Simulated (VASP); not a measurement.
# HgPt (Pmmm) in VASP: single point with PBEsol

Aim: the single point of HgPt with PBEsol.

Program: VASP 6.6.1. These are calculated values, not measurements. Logs are shortened: lines on timing, memory, paths and dates and some standing lists are left out, and cuts for length are marked.

## 1. The cell of the first run

It takes space group Pmmm (No. 47, orthorhombic). Conventional cell: a = 2.904 Å, b = 3.038 Å, c = 3.825 Å, α = 90.00°, β = 90.00°, γ = 90.00°. Hg (site symmetry mmm) has 8 Pt at 2.84 Å and 6 Hg at 2.90 to 3.83 Å within 3.9 Å. Pt (site symmetry mmm) has 8 Hg at 2.84 Å and 6 Pt at 2.90 to 3.83 Å within 3.9 Å.

## 2. Single point, PBEsol (strain +0.0225 x Voigt [1, -1, 0, 0, 0, 0])

File INCAR:

```
SYSTEM = HgPt
ALGO = Normal
EDIFF = 1E-6
ENCUT = 570
GGA = PS
GGA_COMPAT = .False.
ISIF = 2
ISMEAR = 0
LASPH = .True.
LCHARG = .True.
LELF = .True.
LREAL = .False.
LVHAR = .True.
LWAVE = .False.
NBANDS = 26
NELM = 120
PREC = Accurate
SIGMA = 0.15
```

File KPOINTS:

```
k-points
0
Gamma
  16 16 12
  0 0 0
```

File POSCAR:

```
HgPt
1.0
    3.0378475000      0.0000000000      0.0000000000
    0.0000000000      2.9041525000      0.0000000000
    0.0000000000      0.0000000000      3.8250000000
Hg Pt
1 1
Direct
    0.0000000000      0.0000000000      0.0000000000
    0.5000000000      0.5000000000      0.5000000000
```

Potentials or basis: VASP PAW PBE potentials, release 64 (Hg_sv_GW, Pt_sv_GW).

Command:

```sh
cat potpaw_PBE.64/Hg_sv_GW/POTCAR potpaw_PBE.64/Pt_sv_GW/POTCAR > POTCAR
mpirun -np 1 vasp_std > vasp.out
```

OUTCAR:

```text
SYSTEM = HgPt
   EDIFF = 1E-6
   ENCUT = 570
   GGA = PS
   ISIF = 2
   ISMEAR = 0
   LASPH = .True.
   LREAL = .False.
   NELM = 120
   PREC = Accurate

 ion  position               nearest neighbor table
   1  0.000  0.000  0.000-   2 2.84   2 2.84   2 2.84   2 2.84   2 2.84   2 2.84   2 2.84   2 2.84

   2  0.500  0.500  0.500-   1 2.84   1 2.84   1 2.84   1 2.84   1 2.84   1 2.84   1 2.84   1 2.84

  LATTYP: Found a simple orthorhombic cell.
 ALAT       =     2.9041525000
 B/A-ratio  =     1.0460358056
 C/A-ratio  =     1.3170795955

  Lattice vectors:

 A1 = (   0.0000000000,  -2.9041525000,   0.0000000000)
 A2 = (   3.0378475000,   0.0000000000,   0.0000000000)
 A3 = (   0.0000000000,   0.0000000000,   3.8250000000)

Analysis of symmetry for initial positions (statically):
=====================================================================
 Subroutine PRICEL returns:
 Original cell was already a primitive cell.

 Routine SETGRP: Setting up the symmetry group for a
 simple orthorhombic supercell.

 Subroutine GETGRP returns: Found  8 space group operations
 (whereof  8 operations were pure point group operations)
 out of a pool of  8 trial point group operations.

The static configuration has the point symmetry D_2h.

Analysis of symmetry for dynamics (positions and initial velocities):
=====================================================================
 Subroutine PRICEL returns:
 Original cell was already a primitive cell.

 Routine SETGRP: Setting up the symmetry group for a
 simple orthorhombic supercell.

 Subroutine GETGRP returns: Found  8 space group operations
 (whereof  8 operations were pure point group operations)
 out of a pool of  8 trial point group operations.

The dynamic configuration has the point symmetry D_2h.

 Subroutine INISYM returns: Found  8 space group operations
 (whereof  8 operations are pure point group operations),
 and found     1 'primitive' translations

----------------------------------------------------------------------------------------

                                     Primitive cell

  volume of cell :      33.7456

  direct lattice vectors                    reciprocal lattice vectors
     3.037847500  0.000000000  0.000000000     0.329180448  0.000000000  0.000000000
     0.000000000  2.904152500  0.000000000     0.000000000  0.344334535  0.000000000
     0.000000000  0.000000000  3.825000000     0.000000000  0.000000000  0.261437908

  length of vectors
     3.037847500  2.904152500  3.825000000     0.329180448  0.344334535  0.261437908

  position of ions in fractional coordinates (direct lattice)
     0.000000000  0.000000000  0.000000000
     0.500000000  0.500000000  0.500000000

  ion indices of the primitive-cell ions
   primitive index   ion index
                 1           1
                 2           2

----------------------------------------------------------------------------------------

 KPOINTS: k-points

Automatic generation of k-mesh.
 Grid dimensions read from file:
 generate k-points for:   16   16   12

 Generating k-lattice:

  Cartesian coordinates                     Fractional coordinates (reciprocal lattice)
     0.020573778  0.000000000  0.000000000     0.062500000  0.000000000  0.000000000
     0.000000000  0.021520908  0.000000000     0.000000000  0.062500000  0.000000000
     0.000000000  0.000000000  0.021786492     0.000000000  0.000000000  0.083333333

  Length of vectors
     0.020573778  0.021520908  0.021786492

  Shift w.r.t. Gamma in fractional coordinates (k-lattice)
     0.000000000  0.000000000  0.000000000

 Subroutine IBZKPT returns following result:
 ===========================================

 Found    567 irreducible k-points:

 Following reciprocal coordinates:
            Coordinates               Weight
  0.000000  0.000000  0.000000      1.000000
  0.062500  0.000000  0.000000      2.000000
  0.125000  0.000000  0.000000      2.000000
  0.187500  0.000000  0.000000      2.000000
  0.250000  0.000000  0.000000      2.000000
  0.312500  0.000000  0.000000      2.000000
[... 16 lines left out ...]
  0.250000  0.125000  0.000000      4.000000
  0.312500  0.125000  0.000000      4.000000
 [... further k-points ...]
   k-points           NKPTS =    567   k-points in BZ     NKDIM =    567   number of bands    NBANDS=     26
   number of dos      NEDOS =    301   number of ions     NIONS =      2
   total plane-waves  NPLWV =  17280
   dimension x,y,z NGX =    24 NGY =   24 NGZ =   30
   dimension x,y,z NGXF=    48 NGYF=   48 NGZF=   60
   ions per type =               1   1
   NGX,Y,Z   is equivalent  to a cutoff of  13.13, 13.74, 13.04 a.u.
   NGXF,Y,Z  is equivalent  to a cutoff of  26.27, 27.48, 26.08 a.u.
 SYSTEM =  HgPt
   PREC   = accura    normal or accurate (medium, high low for compatibility)
   ISTART =      0    job   : 0-new  1-cont  2-samecut
   ICHARG =      2    charge: 1-file 2-atom 10-const
   ISPIN  =      1    spin polarized calculation?
   LNONCOLLINEAR =      F non collinear calculations
   LSORBIT =      F    spin-orbit coupling
   LASPH  =      T    aspherical Exc in radial PAW
   ENCUT  =  570.0 eV  41.89 Ry    6.47 a.u.   5.91  5.65  7.45*2*pi/ulx,y,z
   NELM   =    120;   NELMIN=  2; NELMDL= -5     # of ELM steps
   EDIFF  = 0.1E-05   stopping-criterion for ELM
   LREAL  =      F    real-space projection
   EDIFFG = 0.1E-04   stopping-criterion for IOM
   NSW    =      0    number of steps for IOM
   IBRION =     -1    ionic relax: 0-MD 1-quasi-New 2-CG
   NFREE  =      0    steps in history (QN), initial steepest desc. (CG)
   ISIF   =      2    stress and relaxation
   ISYM   =      2    0-nonsym 1-usesym 2-fastsym
   POTIM  = 0.5000    time-step for ionic-motion
   TEBEG  =    0.0;   TEEND  =   0.0 temperature during run
   PSTRESS=    0.0 pullay stress
   NELECT =      38.0000    total number of electrons
   NUPDOWN=      -1.0000    fix difference up-down
   EMIN   =  10.00;   EMAX   =-10.00  energy-range for DOS
   EFERMI =   0.00;   METHOD = LEGACY
   ISMEAR =     0;   SIGMA  =   0.15  broadening in eV -4-tet -1-fermi 0-gaus
   EFERMI_NEDOS =   21; number of points for ismear=-14 and -15
   IALGO  =     38    algorithm
   IMIX   =      4    mixing-type and parameters
     AMIX     =   0.40;   BMIX     =  1.00
     AMIX_MAG =   1.60;   BMIX_MAG =  1.00
  volume/ion in A,a.u.               =      16.87       113.86
  Fermi-wavevector in a.u.,A,eV,Ry     =   1.703193  3.218567 39.468664  2.900865
  Thomas-Fermi vector in A             =   2.782824
   LORBIT       =      0    0 simple, 1 ext, 2 COOP (PROOUT), +10 PAW based schemes
   GGA     = PS    functional components
   LHFCALC =     F    Hartree Fock is set to
   AEXX    =    0.0000 exact exchange contribution
   IVDW    =     0    specifies the selected vdW correction
   LEPSILON=     F    determine dielectric tensor
   LRPA    =     F    only Hartree local field effects (RPA)
 non-spin polarized calculation
 Gauss-broadening in eV      SIGMA  =   0.15
  energy-cutoff  :      570.00
  volume of cell :       33.75
 maximum number of plane-waves:      1066
 NGX is ok and might be reduce to    24
   NGX = 11   NGY = 11   NGZ = 15

 number of electron      37.9999988 magnetization

 Free energy of the ion-electron system (eV)
  ---------------------------------------------------
  ext. energy  EPLUGINS =         0.00000000
  ---------------------------------------------------
  free energy    TOTEN  =        -7.57538073 eV

  energy without entropy =       -7.56897049  energy(sigma->0) =       -7.57217561

 E-fermi :   9.3873     XC(G=0): -13.5784

 val. band max:        9.3827473395   @ k =   0.3750   0.4375   0.1667
 cond. band min:       9.3961963399   @ k =   0.0625   0.1250   0.2500
 fundamental gap:      0.0134490003
 Fermi energy:         9.3873229611

 k-point     1 :       0.0000    0.0000    0.0000
  band No.  band energies     occupation
      1    -106.0020      2.00000
      2     -88.7508      2.00000
      3     -54.2846      2.00000
      4     -54.2842      2.00000
      5     -54.2810      2.00000
      6     -42.9074      2.00000
[... 18 lines left out ...]
     25      24.9698      0.00000
     26      26.1447      0.00000

 k-point     2 :       0.0625    0.0000    0.0000
  band No.  band energies     occupation
      1    -106.0019      2.00000
      2     -88.7507      2.00000
      3     -54.2858      2.00000
      4     -54.2845      2.00000
      5     -54.2808      2.00000
      6     -42.9070      2.00000
[... 18 lines left out ...]
     25      25.3197      0.00000
     26      25.8314      0.00000

 k-point     3 :       0.1250    0.0000    0.0000
  band No.  band energies     occupation
      1    -106.0018      2.00000
      2     -88.7505      2.00000
      3     -54.2903      2.00000
      4     -54.2841      2.00000
      5     -54.2804      2.00000
      6     -42.9065      2.00000
[... 18 lines left out ...]
     25      25.0112      0.00000
     26      26.2155      0.00000

 k-point     4 :       0.1875    0.0000    0.0000
  band No.  band energies     occupation
      1    -106.0016      2.00000
      2     -88.7503      2.00000
      3     -54.2971      2.00000
      4     -54.2836      2.00000
      5     -54.2798      2.00000
      6     -42.9056      2.00000
[... 18 lines left out ...]
     25      24.0332      0.00000
     26      26.5435      0.00000
[... 496 lines left out ...]
      1    -106.0013      2.00000
      2     -88.7494      2.00000
      3     -54.2962      2.00000
      4     -54.2945      2.00000
      5     -54.2788      2.00000
      6     -42.9037      2.00000
[... 18 lines left out ...]
     25      24.5490      0.00000
     26      26.6174      0.00000

 k-point    23 :       0.2500    0.1250    0.0000
  band No.  band energies     occupation
      1    -106.0011      2.00000
      2     -88.7491      2.00000
      3     -54.3041      2.00000
      4     -54.2939      2.00000
      5     -54.2781      2.00000
      6     -42.9027      2.00000
[... 18 lines left out ...]
     25      24.3171      0.00000
     26      26.2370      0.00000

 k-point    24 :       0.3125    0.1250    0.0000
  band No.  band energies     occupation
      1    -106.0009      2.00000
      2     -88.7485      2.00000
      3     -54.3121      2.00000
      4     -54.2933      2.00000
      5     -54.2773      2.00000
      6     -42.9111      2.00000
[... 18 lines left out ...]
     25      23.5125      0.00000
     26      25.3336      0.00000

 [... further k-points ...]

------------------------ aborting loop because EDIFF is reached ----------------------------------------

  FORCE on cell =-STRESS in cart. coord.  units (eV):
  Direction    XX          YY          ZZ          XY          YZ          ZX
  --------------------------------------------------------------------------------------
  -------------------------------------------------------------------------------------
  Total       -0.0384838      1.1424301      0.5948740      0.0000000      0.0000000      0.0000000
  in kB       -1.8271373     54.2404650     28.2435154      0.0000000      0.0000000      0.0000000
  external PRESSURE =      26.8856143 kB  Pullay stress =       0.0000000 kB

 VOLUME and BASIS-vectors are now :
 -----------------------------------------------------------------------------
  energy-cutoff  :      570.00
  volume of cell :       33.75
      direct lattice vectors                 reciprocal lattice vectors
     3.037847500  0.000000000  0.000000000     0.329180448  0.000000000  0.000000000
     0.000000000  2.904152500  0.000000000     0.000000000  0.344334535  0.000000000
     0.000000000  0.000000000  3.825000000     0.000000000  0.000000000  0.261437908

 POSITION                                       TOTAL-FORCE (eV/Angst)
 -----------------------------------------------------------------------------------
      0.00000      0.00000      0.00000         0.000000      0.000000      0.000000
      1.51892      1.45208      1.91250         0.000000      0.000000      0.000000
 -----------------------------------------------------------------------------------
    total drift:                                0.000000      0.000000     -0.000000

  FREE ENERGIE OF THE ION-ELECTRON SYSTEM (eV)
  ---------------------------------------------------
  free  energy   TOTEN  =        -7.5753807286 eV

  energy  without entropy=       -7.5689704930  energy(sigma->0) =       -7.57217561
```

Wall time 6.1 min (1 thread of Intel Xeon Platinum 8259CL at 2.50GHz (Skylake/Cascade Lake), shared host); peak memory 0.72 GiB.

Results:

```yaml
Free_energy: -7.5754 eV
Pressure: 2.7 GPa
Band_gap_on_the_k_mesh: zero (bands 19 and 20 overlap by 3.90 eV)
```

Stress tensor (GPa, compression positive):
```
-0.18  0.00  0.00
 0.00  5.42  0.00
 0.00  0.00  2.82
```

Levels at points of the mesh, in eV from the Fermi level:
```tsv
k point	band 17	band 18	band 19	band 20	band 21	band 22
(0.00, 0.00, 0.00)	-1.25	-1.14	-0.92	1.51	6.73	7.50
(0.50, 0.00, 0.00)	-3.88	-2.23	-1.66	0.40	8.65	9.71
(0.00, 0.50, 0.00)	-3.19	-2.69	-1.89	1.14	8.93	9.70
(0.50, 0.50, 0.00)	-1.48	-0.30	-0.15	-0.06	4.07	5.30
(0.00, 0.00, 0.50)	-2.48	-2.40	-2.10	-1.11	12.84	13.56
(0.50, 0.00, 0.50)	-1.49	-1.43	-1.19	-1.13	2.53	2.75
(0.00, 0.50, 0.50)	-1.73	-1.25	-1.11	-0.98	2.81	3.51
(0.50, 0.50, 0.50)	-1.71	-0.07	1.70	5.03	5.80	5.86
```

Caveat: the cell differs from its parent crystal (strain +0.0225 x Voigt [1, -1, 0, 0, 0, 0]); the stress differs along the axes, from -0 to 5 GPa; the PAW data sets were made with another functional, which shifts forces and pressure a little; spin-orbit coupling is left out, which moves the levels of the heavy elements.
